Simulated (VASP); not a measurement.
# Gap, carriers and strain in PbS, part 2 of 11

The runs below take PbS at its given cell and follow the band edges through several levels. The start is a computed cell from the Materials Project.

VASP 6.6.1, plane waves and PAW; the level of theory is named at each step.

So far, least gap on mesh and path (eV): step 3 (bands on a dense mesh) 0.305.

**4. Effective masses**

Level of this step: LDA; plane waves and PAW (Pb_d, S) (VASP).

Masses follow from the curvature at each edge; two step lengths test the parabola and the numerical noise.

Input file INCAR:

```
SYSTEM = PbS
PREC = Accurate
ENCUT = 400
EDIFF = 1E-08
NELM = 100
ISMEAR = 0
SIGMA = 0.02
LREAL = .FALSE.
ALGO = Normal
GGA = CA
NBANDS = 16
LORBIT = 11
LWAVE = .FALSE.
LCHARG = .FALSE.
KPAR = 4
```

Input file POSCAR:

```
PbS
1.0
    2.1126620170      1.2197459840      3.4519160000
   -2.1126620170      1.2197459840      3.4519160000
    0.0000000000     -2.4394919680      3.4519160000
Pb S
1 1
Direct
    0.0194340000      0.0194340000      0.0194340000
    0.5249640000      0.5249640000      0.5249640000
```

Input file KPOINTS:

```
Automatic mesh
0
Gamma
8 8 8
0 0 0
```

Input file KPOINTS_OPT:

```
points round the band edges
26
Reciprocal
  0.5000000000  -0.0000000000   0.0000000000 1
  0.5000000000  -0.0000000000   0.0000000000 1
  0.4973100752   0.0026899248   0.0000000000 1
  0.5026899248  -0.0026899248  -0.0000000000 1
  0.4984469712  -0.0015530288   0.0031060576 1
  0.5015530288   0.0015530288  -0.0031060576 1
  0.4956048840  -0.0043951160  -0.0043951160 1
  0.5043951160   0.0043951160   0.0043951160 1
  0.4899127819   0.0100872181   0.0000000000 1
  0.5100872181  -0.0100872181  -0.0000000000 1
  0.4941761419  -0.0058238581   0.0116477162 1
  0.5058238581   0.0058238581  -0.0116477162 1
  0.4835183152  -0.0164816848  -0.0164816848 1
  0.5164816848   0.0164816848   0.0164816848 1
  0.4973100752   0.0026899248   0.0000000000 1
  0.5026899248  -0.0026899248  -0.0000000000 1
  0.4984469712  -0.0015530288   0.0031060576 1
  0.5015530288   0.0015530288  -0.0031060576 1
  0.4956048840  -0.0043951160  -0.0043951160 1
  0.5043951160   0.0043951160   0.0043951160 1
  0.4899127819   0.0100872181   0.0000000000 1
  0.5100872181  -0.0100872181  -0.0000000000 1
  0.4941761419  -0.0058238581   0.0116477162 1
  0.5058238581   0.0058238581  -0.0116477162 1
  0.4835183152  -0.0164816848  -0.0164816848 1
  0.5164816848   0.0164816848   0.0164816848 1
```

Potentials, in the order of the species: Pb_d and S (LDA family, release 64).

Run with:

```bash
$ mpirun -np 4 vasp_std
```

What it wrote:

```text
[... set-up lines as in an earlier step ...]
 entering main loop
       N       E                     dE             d eps       ncg     rms          rms(c)
[... 11 cycles as in an earlier step ...]
DAV:  12    -0.995933371858E+01    0.71632E-07   -0.72813E-07  2992   0.109E-02    0.351E-03
DAV:  13    -0.995933369438E+01    0.24202E-07   -0.17671E-07  2576   0.218E-03    0.102E-03
DAV:  14    -0.995933369715E+01   -0.27701E-08   -0.86151E-09  2184   0.901E-04
   1 F= -.99593337E+01 E0= -.99593337E+01  d E =-.112977E-25
 Start KPOINTS_OPT (optional k-point list driver)
k-point batch [1-26\26]
       N       E                     dE             ncg
DAV:   1     0.201946138582E+04   -0.12256E+05      840
DAV:   2    -0.151745893413E+04   -0.35369E+04      952
DAV:   3    -0.177453675239E+04   -0.25708E+03     1136
DAV:   4    -0.177992668117E+04   -0.53899E+01     1032
DAV:   5    -0.178016097296E+04   -0.23429E+00     1240
DAV:   6    -0.178017083119E+04   -0.98582E-02     1152
DAV:   7    -0.178017088668E+04   -0.55484E-04     1208
DAV:   8    -0.178017088781E+04   -0.11268E-05     1224
DAV:   9    -0.178017088781E+04   -0.62271E-08      952
```

Wall time 8.4 s (4 MPI ranks of AMD EPYC 9R45, shared host); peak memory 0.63 GiB; 31 s of CPU time.

Parts of OUTCAR (step 4):

```text
The static configuration has the point symmetry C_3v.

 Found     65 irreducible k-points:

   NELECT =      20.0000    total number of electrons

 E-fermi :   5.4310

 k-point     1 :       0.0000    0.0000    0.0000
  band No.  band energies     occupation
    ...
      6      -8.0742      2.00000
      7      -0.8221      2.00000
      8       3.2447      2.00000
      9       3.2447      2.00000
     10       3.2485      2.00000
     11      10.2695      0.00000
     12      10.2944      0.00000
     13      10.2944      0.00000
     14      12.0070      0.00000
     15      12.0070      0.00000
    ...

 k-point     2 :       0.1250    0.0000    0.0000
  band No.  band energies     occupation
    ...
      6      -7.9426      2.00000
      7      -1.2388      2.00000
      8       3.2846      2.00000
      9       3.2875      2.00000
     10       3.5464      2.00000
     11       9.1155      0.00000
     12       9.5715      0.00000
     13       9.5725      0.00000
     14      11.8799      0.00000
     15      12.3604      0.00000
    ...

  Total       -1.2233650     -1.2233650     -1.2167133      0.0000000      0.0000000      0.0000000
  in kB      -36.7244879    -36.7244879    -36.5248070      0.0000000      0.0000000      0.0000000
  external PRESSURE =     -36.6579276 kB  Pullay stress =       0.0000000 kB

 POSITION                                       TOTAL-FORCE (eV/Angst)
 -----------------------------------------------------------------------------------
      0.00000      0.00000      0.20125         0.000000      0.000000     -0.003481
      0.00000      0.00000      5.43639         0.000000      0.000000      0.003481
 -----------------------------------------------------------------------------------
    total drift:                                0.000000     -0.000000      0.000421

  FREE ENERGIE OF THE ION-ELECTRON SYSTEM (eV)
  ---------------------------------------------------
  free  energy   TOTEN  =        -9.9593336971 eV

  energy  without entropy=       -9.9593336971  energy(sigma->0) =       -9.95933370

 total charge
# of ion       s       p       d       tot
------------------------------------------
    1        1.480   0.515   9.838  11.834
    2        1.351   2.306   0.000   3.657
--------------------------------------------------
tot          2.832   2.821   9.838  15.491

[... 8 parts as in an earlier step ...]

[... 5 further parts left out ...]
```

This step gave:

```
SCF cycles           : 14
bands                : 16
irreducible k-points : 65
Fermi energy         : 5.431 eV
pressure             : -3.666 GPa
```

Central differences; holes have negative curvature. Effective masses along the Cartesian axes:

| edge | band from the gap | direction | step (Å⁻¹) | mass (electron masses) |
| --- | --- | --- | --- | --- |
| VBM | -1 | x | 0.008 | -0.1238 |
| VBM | -1 | y | 0.008 | -0.1257 |
| VBM | -1 | z | 0.008 | -0.1228 |
| VBM | -1 | x | 0.03 | -0.1331 |
| VBM | -1 | y | 0.03 | -0.1302 |
| VBM | -1 | z | 0.03 | -0.1251 |
| CBM | 1 | x | 0.008 | 0.1207 |
| CBM | 1 | y | 0.008 | 0.1434 |
| CBM | 1 | z | 0.008 | 0.147 |
| CBM | 1 | x | 0.03 | 0.1294 |
| CBM | 1 | y | 0.03 | 0.1483 |
| CBM | 1 | z | 0.03 | 0.149 |

The run ends at a pressure of -3.67 GPa, with forces up to 0.0035 eV/Å.

**5. Bands with spin-orbit coupling**

This step: LDA, spin-orbit coupling; plane waves and PAW (Pb_d, S) (VASP 6.6.1).

Spin-orbit coupling can split and shift the band edges, more so for heavy elements, so the bands are solved again with spinors.

Input file INCAR:

```
SYSTEM = PbS
PREC = Accurate
ENCUT = 400
EDIFF = 1E-06
NELM = 100
ISMEAR = 0
SIGMA = 0.02
LREAL = .FALSE.
ALGO = Normal
GGA = CA
LNONCOLLINEAR = .TRUE.
MAGMOM = 0 0 0 0 0 0
NBANDS = 32
GGA_COMPAT = .FALSE.
LASPH = .TRUE.
LSORBIT = .TRUE.
LORBIT = 11
LWAVE = .FALSE.
LCHARG = .FALSE.
KPAR = 4
ISIF = 2
```

POSCAR is that of step 4.

KPOINTS is that of step 4.

Input file KPOINTS_OPT:

```
Line mode
16
Line-mode
Reciprocal
  0.00000000   0.00000000   0.00000000 GAMMA
  0.50000000   0.00000000   0.00000000 L

  0.50000000   0.00000000   0.00000000 L
  0.50000000   0.24990571  -0.24990571 B1

  0.75009429   0.50000000   0.24990571 B
  0.50000000   0.50000000   0.50000000 Z

  0.50000000   0.50000000   0.50000000 Z
  0.00000000   0.00000000   0.00000000 GAMMA

  0.00000000   0.00000000   0.00000000 GAMMA
  0.37495286   0.00000000  -0.37495286 X

  0.62504714   0.37495286   0.00000000 Q
  0.50000000   0.50000000   0.00000000 F

  0.50000000   0.50000000   0.00000000 F
  0.62504714   0.62504714   0.24990571 P1

  0.62504714   0.62504714   0.24990571 P1
  0.50000000   0.50000000   0.50000000 Z

  0.50000000   0.00000000   0.00000000 L
  0.75009429   0.37495286   0.37495286 P
```

Run with:

```bash
$ mpirun -np 4 vasp_ncl
```

What it wrote:

```text
[... set-up lines as in an earlier step ...]
 entering main loop
       N       E                     dE             d eps       ncg     rms          rms(c)
DAV:   1     0.192435420273E+03    0.19244E+03   -0.77152E+03  7680   0.112E+03
DAV:   2     0.947119423880E+01   -0.18296E+03   -0.17431E+03  8080   0.339E+02
DAV:   3    -0.993088706568E+01   -0.19402E+02   -0.18969E+02 10024   0.130E+02
DAV:   4    -0.107271282502E+02   -0.79624E+00   -0.79518E+00  9024   0.287E+01
DAV:   5    -0.107664306092E+02   -0.39302E-01   -0.39299E-01 11752   0.614E+00    0.425E+00
DAV:   6    -0.103564664134E+02    0.40996E+00   -0.10203E+00 11096   0.836E+00    0.280E+00
DAV:   7    -0.103577102058E+02   -0.12438E-02   -0.13846E-01  9432   0.201E+00    0.179E+00
DAV:   8    -0.103559869083E+02    0.17233E-02   -0.28304E-02 10320   0.170E+00    0.670E-01
DAV:   9    -0.103536536422E+02    0.23333E-02   -0.63446E-03 11176   0.736E-01    0.210E-01
DAV:  10    -0.103536678254E+02   -0.14183E-04   -0.10565E-03 10128   0.223E-01    0.509E-02
DAV:  11    -0.103536770983E+02   -0.92730E-05   -0.83507E-05  9600   0.600E-02    0.318E-02
DAV:  12    -0.103536755781E+02    0.15202E-05   -0.11729E-05  9352   0.318E-02    0.360E-03
DAV:  13    -0.103536752584E+02    0.31975E-06   -0.15234E-06  7072   0.169E-02
   1 F= -.10353675E+02 E0= -.10353675E+02  d E =-.144308E-06  mag=    -0.0000    -0.0000     0.0000
 Start KPOINTS_OPT (optional k-point list driver)
k-point batch [1-120\144]
       N       E                     dE             ncg
DAV:   1     0.101831065782E+05   -0.40232E+05     7680
DAV:   2    -0.115782027208E+05   -0.21761E+05     7920
DAV:   3    -0.138510393190E+05   -0.22728E+04     9984
DAV:   4    -0.139410385417E+05   -0.89999E+02     9048
DAV:   5    -0.139453908283E+05   -0.43523E+01    11608
DAV:   6    -0.139454863380E+05   -0.95510E-01     9976
DAV:   7    -0.139454879813E+05   -0.16433E-02    11648
DAV:   8    -0.139454880037E+05   -0.22404E-04     8848
DAV:   9    -0.139454880043E+05   -0.65295E-06     6384
k-point batch [121-144\144]
       N       E                     dE             ncg
DAV:   1     0.459796397383E+05   -0.10410E+05     1536
DAV:   2     0.416827989680E+05   -0.42968E+04     1592
DAV:   3     0.412355106792E+05   -0.44729E+03     1952
DAV:   4     0.412164540003E+05   -0.19057E+02     1816
DAV:   5     0.412155309988E+05   -0.92300E+00     2280
DAV:   6     0.412155053448E+05   -0.25654E-01     2040
DAV:   7     0.412155049298E+05   -0.41502E-03     2288
DAV:   8     0.412155049237E+05   -0.60643E-05     1720
DAV:   9     0.412155049235E+05   -0.17426E-06     1320
```

Elapsed: 77 s, on 4 MPI ranks; peak memory 1.8 GiB.

From OUTCAR (step 5):

```text
   k-points           NKPTS =    120   k-points in BZ     NKDIM =    120   number of bands    NBANDS=     32

   NELECT =      20.0000    total number of electrons

 E-fermi :   5.2204

 k-point     1 :       0.0000    0.0000    0.0000
  band No.  band energies     occupation
    ...
     16       2.9395      1.00000
     17       3.2820      1.00000
     18       3.2820      1.00000
     19       3.2847      1.00000
     20       3.2847      1.00000
     21       8.7305      0.00000
     22       8.7305      0.00000
     23      10.9865      0.00000
     24      10.9865      0.00000
     25      11.0106      0.00000
    ...

  Total       -1.3250118     -1.3250118     -1.3161198      0.0000000      0.0000000      0.0000000
  in kB      -39.7758464    -39.7758464    -39.5089150      0.0000000      0.0000000      0.0000000
  external PRESSURE =     -39.6868693 kB  Pullay stress =       0.0000000 kB

 POSITION                                       TOTAL-FORCE (eV/Angst)
 -----------------------------------------------------------------------------------
      0.00000      0.00000      0.20125         0.000000     -0.000000     -0.019384
      0.00000      0.00000      5.43639         0.000000      0.000000      0.019384
 -----------------------------------------------------------------------------------
    total drift:                               -0.000000      0.000000      0.001102

  FREE ENERGIE OF THE ION-ELECTRON SYSTEM (eV)
  ---------------------------------------------------
  free  energy   TOTEN  =       -10.3536752584 eV

  energy  without entropy=      -10.3536751141  energy(sigma->0) =      -10.35367519

 Spin-Orbit-Coupling matrix elements
 Ion:    1  E_soc:     -0.8264435
 Ion:    2  E_soc:     -0.0043336

 magnetization (x)
# of ion       s       p       d       tot
------------------------------------------
    1        0.000   0.000   0.000   0.000
    2        0.000   0.000   0.000   0.000
--------------------------------------------------
tot          0.000   0.000   0.000   0.000

 magnetization (y)
# of ion       s       p       d       tot
------------------------------------------
    1        0.000   0.000   0.000   0.000
    2        0.000   0.000   0.000   0.000
--------------------------------------------------
tot          0.000   0.000   0.000   0.000

 magnetization (z)
# of ion       s       p       d       tot
------------------------------------------
    1        0.000   0.000   0.000   0.000
    2        0.000   0.000   0.000   0.000
--------------------------------------------------
tot          0.000   0.000   0.000   0.000

[... 6 parts as in an earlier step ...]

[... 10 further parts left out ...]
```

LASPH is switched on together with spin-orbit coupling, so the change from the scalar run holds both. VASP adds spin-orbit coupling inside the spheres on scalar-relativistic partial waves, which describe the 6p1/2 states imperfectly, so such gaps can be off by a tenth of an eV or more.

Numbers from this step:

| Quantity | Value |
| --- | --- |
| SCF cycles | 13 |
| bands | 32 |
| irreducible k-points | 120 |
| free energy (TOTEN) | -10.35 eV |
| Fermi energy | 5.220 eV |
| pressure | -3.969 GPa |
| least gap on mesh and path | 0.05900 eV |
| least direct gap on mesh and path | 0.05900 eV |
| valence top at k | 0.5083, 0.5083, 0.4833 |
| conduction bottom at k | 0.5083, 0.5083, 0.4833 |
| least direct gap at k | 0.5083, 0.5083, 0.4833 |

The spin moment in the PAW sphere vanishes on all atoms.

On-site spin-orbit energy by atom:

```
atom  on-site spin-orbit energy (eV)
 Pb1                          -0.826
  S2                          -0.004
```

Electronic bands along the path, in eV, zero at the valence-band top; v1 is the highest filled band, c1 the lowest empty one:

```
          point     v4     v3     v2     v1    c1    c2    c3    c4
              Γ  -1.89  -1.89  -1.89  -1.89  3.56  3.56  5.81  5.81
0.47 of the way  -1.78  -1.78  -1.18  -1.14  1.91  1.96  3.24  3.32
              L  -1.60  -1.60  -0.01  -0.01  0.10  0.10  1.66  1.66
0.47 of the way  -2.72  -2.64  -0.88  -0.84  1.29  1.31  3.12  3.19
             B1  -4.09  -4.09  -0.89  -0.89  1.98  1.99  4.52  4.53
      jump to B  -4.09  -4.09  -0.89  -0.89  1.98  1.99  4.52  4.53
0.47 of the way  -3.00  -2.93  -0.88  -0.88  1.40  1.46  3.43  3.50
              Z  -1.59  -1.59  -0.08  -0.08  0.16  0.16  1.65  1.65
0.53 of the way  -1.78  -1.78  -1.16  -1.16  1.94  1.94  3.28  3.28
              Γ  -1.89  -1.89  -1.89  -1.89  3.56  3.56  5.81  5.81
0.47 of the way  -1.55  -1.54  -0.59  -0.57  1.24  1.26  2.75  2.79
              X  -2.81  -2.77  -2.35  -2.29  2.97  3.06  4.04  4.20
      jump to Q  -2.81  -2.77  -2.35  -2.29  2.97  3.06  4.04  4.20
0.47 of the way  -3.20  -3.17  -2.89  -2.84  3.68  3.84  4.39  4.66
              F  -3.40  -3.40  -3.10  -3.10  3.91  3.91  4.56  4.56
0.47 of the way  -3.24  -3.23  -2.92  -2.91  3.80  3.81  4.53  4.54
             P1  -2.80  -2.79  -2.32  -2.31  3.00  3.01  4.12  4.13
0.47 of the way  -2.17  -2.16  -1.38  -1.36  1.63  1.70  2.89  2.93
              Z  -1.59  -1.59  -0.08  -0.08  0.16  0.16  1.65  1.65
      jump to L  -1.60  -1.60  -0.01  -0.01  0.10  0.10  1.66  1.66
0.47 of the way  -2.07  -2.07  -1.20  -1.18  1.41  1.43  2.70  2.72
              P  -2.80  -2.79  -2.32  -2.31  3.00  3.01  4.12  4.13
```

Of the projections kept (Pb, S), the largest for each band there; the rest of the weight can lie on other orbitals:

```
point      v4      v3       v2       v1       c1       c2       c3       c4
    Γ  S 0.89  S 0.89   S 0.89   S 0.89  Pb 0.81  Pb 0.81  Pb 0.88  Pb 0.88
    L  S 0.94  S 0.94  Pb 0.63  Pb 0.63   S 0.54   S 0.54  Pb 0.95  Pb 0.95
   B1  S 0.70  S 0.70   S 0.81   S 0.81  Pb 0.86  Pb 0.85   S 0.62   S 0.62
    B  S 0.70  S 0.70   S 0.81   S 0.81  Pb 0.86  Pb 0.85   S 0.62   S 0.62
    Z  S 0.94  S 0.94  Pb 0.58  Pb 0.58  Pb 0.50  Pb 0.50  Pb 0.95  Pb 0.95
    Γ  S 0.89  S 0.89   S 0.89   S 0.89  Pb 0.81  Pb 0.81  Pb 0.88  Pb 0.88
```

(Continued in part 3 of 11.)

[Lines on the potential files, build, host, timing and source positions are cut from VASP's logs without a mark.]

[Logs are printed without paths, hosts, clocks, repeated set-up lines and the standing remarks that a program may print on its own settings, such as how far it seeks lower states.]

[Hosts, paths, dates, database ids (printed as entryN), source tags and the programs' standing remarks are cut or masked in the printed files.]

[In band tables of VASP the shares of atoms and orbitals are scaled to a sum of 1 inside the atoms' spheres.]
